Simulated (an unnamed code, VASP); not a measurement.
# ZrO2 (Cubic zirconia): VASP beside the unnamed code, part 2 of 2

Wanted: the spread between two codes on one cell, functional and k mesh. The cell is taken from a series of runs on this material, whose earlier steps may have relaxed, scaled, displaced or heated it; both programs get it as it stands.

VASP 6.6.1 and the unnamed code.

So far: Starting point; VASP: dielectric response, PBE.

## (3) the unnamed code: dielectric response, PBE

Level of this step: the unnamed code beside VASP: Kohn-Sham DFT, plane waves, PBE (unnamed code).

The unnamed code runs on its default PAW (the set named soft_2) files.

The same cell, functional and mesh now go to the unnamed code, which takes its cutoff from its data sets.

Input file input.yaml:

```yaml
crystal:
  lattice:
    - [0.0, 2.535, 2.535]
    - [2.535, 0.0, 2.535]
    - [2.535, 2.535, 0.0]
  atoms:
    - { symbol: Zr, position: [0.0, 0.0, 0.0] }
    - { symbol: O, position: [0.75, 0.75, 0.75] }
    - { symbol: O, position: [0.25, 0.25, 0.25] }
kpoints:
  mp_grid: { grid: [6, 6, 6] }
scf:
  occupations: { method: fixed }
hamiltonian:
  xc: pbe
  pseudopotentials: { kind: paw }
dielectric:
  field_mesh: kpoints
```

Run with:

```bash
dft run input.yaml --threads 4 --pin off --max-ram 8192MiB --backend cpu --events-out ev --progress --plain --runs-dir out
```

Numbers of over 12 decimals in the logs are rounded to 6 here.

What it wrote:

```text
Engine: dft, aarch64-unknown-linux-gnu
Pseudopotentials: kind: paw
Pseudopotential: Zr, paw, valence charge 12, recommended cutoff 420 eV (normal), Zr.paw
Pseudopotential: O, paw, valence charge 6, recommended cutoff 420 eV (normal), O.paw
Functional definition: PBE
  parameter kappa = 0.804
  parameter beta = 0.066725
  exchange = pbe_x(kappa = kappa, mu = beta*pi^2/3)
  correlation = pbe_c(beta = beta)
Crystal: 3 atoms, lattice volume = 32.581 Å³
Basis set: ecut = 420 eV, 609 PW (Γ), exchange–correlation on 48×48×48 points (8 copies of the dense FFT grid, shifted against one another)
Bands: 16, of which v1, the nominal top of the filled ones, is band 12 counted from 1 (11 counted from 0)
Symmetry: 48 space group operations
k-points: 30 of 216 (irreducible under 8 space group operations, time reversal used)
Non-local potential: Zr, projectors of the file, l = 0: 3, l = 1: 2, l = 2: 2, l = 3: 2
Non-local potential: O, projectors of the file, l = 0: 2, l = 1: 2, l = 2: 1
PAW form: soft (Blöchl's): semilocal exchange-correlation on the pseudo side does not see the compensation charge
PAW one-centre angular grid: Zr, 590 points (default); XC on 64 Gauss nodes
PAW one-centre angular grid: O, 110 points (default); XC on 64 Gauss nodes
Initial density: superposition of atomic densities (neutral atoms: chi_scale 0, normalization atom), corrected by the library's trained network
Initial wavefunctions: pseudopotential atomic-orbital guess
Functional: x = pbe(κ = 0.804, μ = 0.219515), c = pbe(β = 0.066725)
SCF iter   1: F=—  HF=-5323.802421 eV  |F-HF|=—  |Δ(HF+E_count)|=         —  Δρ=2.20e-3  dr2=1.01e-3  ethr=1.77e-3  ⟨swp⟩=4.0  Hψ=2106  notcnv=0  defer=60
preconditioner: auto → none  [insulator: Δε(μ)=3.425 eV  Ē_g=17.353 eV  n_scr=14 (ndim 8)  ℏωp=30.5 eV  f_vac=0.023  ε∞_Penn≈4.1]
SCF iter   2: F=—  HF=-5323.801853 eV  |F-HF|=—  |Δ(HF+E_count)|=   5.68e-4  Δρ=1.44e-3  dr2=5.06e-4  ethr=4.22e-6  ⟨swp⟩=2.0  Hψ=1140  notcnv=0  defer=60
SCF iter   3: F=—  HF=-5323.801764 eV  |F-HF|=—  |Δ(HF+E_count)|=   8.85e-5  Δρ=5.88e-4  dr2=1.81e-5  ethr=2.11e-6  ⟨swp⟩=2.0  Hψ=721  notcnv=0  defer=60
SCF iter   4: F=—  HF=-5323.801823 eV  |F-HF|=—  |Δ(HF+E_count)|=   5.89e-5  Δρ=1.54e-4  dr2=1.39e-6  ethr=7.55e-8  ⟨swp⟩=2.0  Hψ=818  notcnv=0  defer=19
SCF iter   5: F=—  HF=-5323.801830 eV  |F-HF|=—  |Δ(HF+E_count)|=   6.70e-6  Δρ=1.32e-5  dr2=1.34e-8  ethr=5.78e-9  ⟨swp⟩=2.0  Hψ=840  notcnv=0
SCF iter   6: F=—  HF=-5323.801830 eV  |F-HF|=—  |Δ(HF+E_count)|=   4.56e-8  Δρ=1.98e-6  dr2=7.16e-10  ethr=5.56e-11  ⟨swp⟩=2.0  Hψ=811  notcnv=0  defer=4
SCF iter   7: F=-5323.801830 eV  HF=-5323.801830 eV  |F-HF|=3.09e-11  |Δ(HF+E_count)|=  2.55e-11  Δρ=6.25e-7  dr2=6.01e-11  ethr=1.00e-12  ⟨swp⟩=4.6  Hψ=1593  notcnv=0
SCF 1 converged in 7 iterations: F = -5323.801830 eV  dr2 = 6.01e-11
  greatest PAW one-centre occupation: 0.995 electrons in one spin orbital (limit 2), on the Zr atom at site 0 (counted from 0), in its partial waves of l = 0
NSCF: frozen V_eff on 2 k-points
DFPT response loops at Γ: preconditioner auto → none (the input reference at scf.mixing.eps_inf says where Resta's filter doesn't serve); β = 0.50; Broyden in place of MSR1
SCF converged after 7 iterations
Free energy (F): -5323.801830 eV
Harris-Foulkes:  -5323.801830 eV  (|F-HF|=3.09e-11)
Internal energy: -5323.801830 eV  (E = F + TS)
E sigma→0 (E₀):  -5323.801830 eV
Fermi energy:    12.345618 eV
--- Per-component energies (eV) ---
  E_band       = -56.251549
  E_kinetic    = 689.107533
  E_local      = -1130.942121  (includes V_loc(G=0)·N_el)
  E_nonlocal   = 171.190269
  E_hartree    = 373.963915
  E_xc         = -312.417155
  E_vxc        = -383.462822  (∫ρ·V_xc dr)
  E_paw        = -3268.958033  (= ΣΔE_a)
  E_vpaw       = -150.077082  (= ΣTr[D̂ρ^β])
  E_aug_tail   = 0.005057  (compensation charges beyond the density's cutoff)
  E_ewald      = -1845.751294
  E_smearing   = -0.000000  (= −TS)
  E_closure    = 0.000000  (closes the sum)
  Σ components = -5323.801830   (vs F -5323.801830, Δ=0.00e0)
--- Band table (eV; the first three rows and the last of 30) ---
  k-point 0: bands = [... 8 lower, 7.0461, 11.8102, 11.8102, 11.8102, 15.7383, 15.7383, 19.0149, 21.8531]
  k-point 1: bands = [... 8 lower, 7.7722, 11.2074, 11.3587, 11.3587, 16.1913, 16.1913, 19.6158, 21.1805]
  k-point 2: bands = [... 8 lower, 9.1615, 10.2665, 10.8101, 10.8101, 16.5166, 16.5166, 18.7429, 21.0020]
  k-point 29: bands = [... 8 lower, 9.5537, 10.3704, 10.9162, 12.1958, 16.6172, 17.0958, 18.4694, 19.1262]
--- Dielectric response (ions clamped): 1 representative field direction + reference, on 30 of 216 k-points (Σ response iterations 7) ---
  k mesh reduced under 8 symmetry operations, with k and −k counted as one. Each operation leaves every solved perturbation unchanged. A smaller set is not considered because the run solves the response to a homogeneous field
  ε∞ (high-frequency dielectric tensor):
        5.761789    -0.000000     0.000000
        0.000000     5.761789     0.000000
       -0.000000    -0.000000     5.761789
  Born effective charges Z* (e; rows j = field, columns β = displacement):
    site 0:
         5.75124    0.00000    0.00000
        -0.00000    5.75124    0.00000
         0.00000    0.00000    5.75124
    site 1:
        -2.87562   -0.00000    0.00000
         0.00000   -2.87562   -0.00000
        -0.00000   -0.00000   -2.87562
    site 2:
        -2.87562   -0.00000    0.00000
         0.00000   -2.87562   -0.00000
        -0.00000   -0.00000   -2.87562
  Z* charge neutrality: 3.641e-5 e pre-enforcement
  k-mesh period / interband length: 21.5 Å / 1.28 Å = 16.81 at k = (0.0000, 0.0000, 0.0000), direct gap 3.928 eV — 14 or more, which is no proof of convergence
```

Wall time 2.5 s (4 threads of Arm Neoverse V1, shared host); peak memory 0.34 GiB.

## (4) Differences

Known differences besides the potentials themselves: fixed occupations in the unnamed code, narrow Gaussian smearing in VASP; the cutoff is 420 eV in the unnamed code and 520 eV in VASP. Total energies have different zeros and are not compared.

Both answers:

```csv
quantity,unnamed code,VASP,difference
ε∞ xx,5.76,5.78,-0.35 %
ε∞ yy,5.76,5.78,-0.35 %
ε∞ zz,5.76,5.78,-0.35 %
```

## (5) Outcome

```yaml
difference_in_eps_infinity_xx_dielectric_response_pbe: -0.35 %
```

**Reading.** The difference in ε∞ xx is -0.35 % (dielectric response, PBE), within the 5 % picked in this series as the mark of a large difference. Such differences can come from data sets, numerical settings and the points named under the comparisons, not from the functional's error against experiment.

[Lines on the potential files, build, host, timing and source positions are cut from VASP's logs without a mark.]

[Logs are printed without paths, hosts, clocks, repeated set-up lines and the standing remarks that a program may print on its own settings, such as how far it seeks lower states.]

[Hosts, paths, dates, database ids (printed as entryN), source tags and the programs' standing remarks are cut or masked in the printed files.]

[VASP runs that did not converge can be left out without a line of their own.]
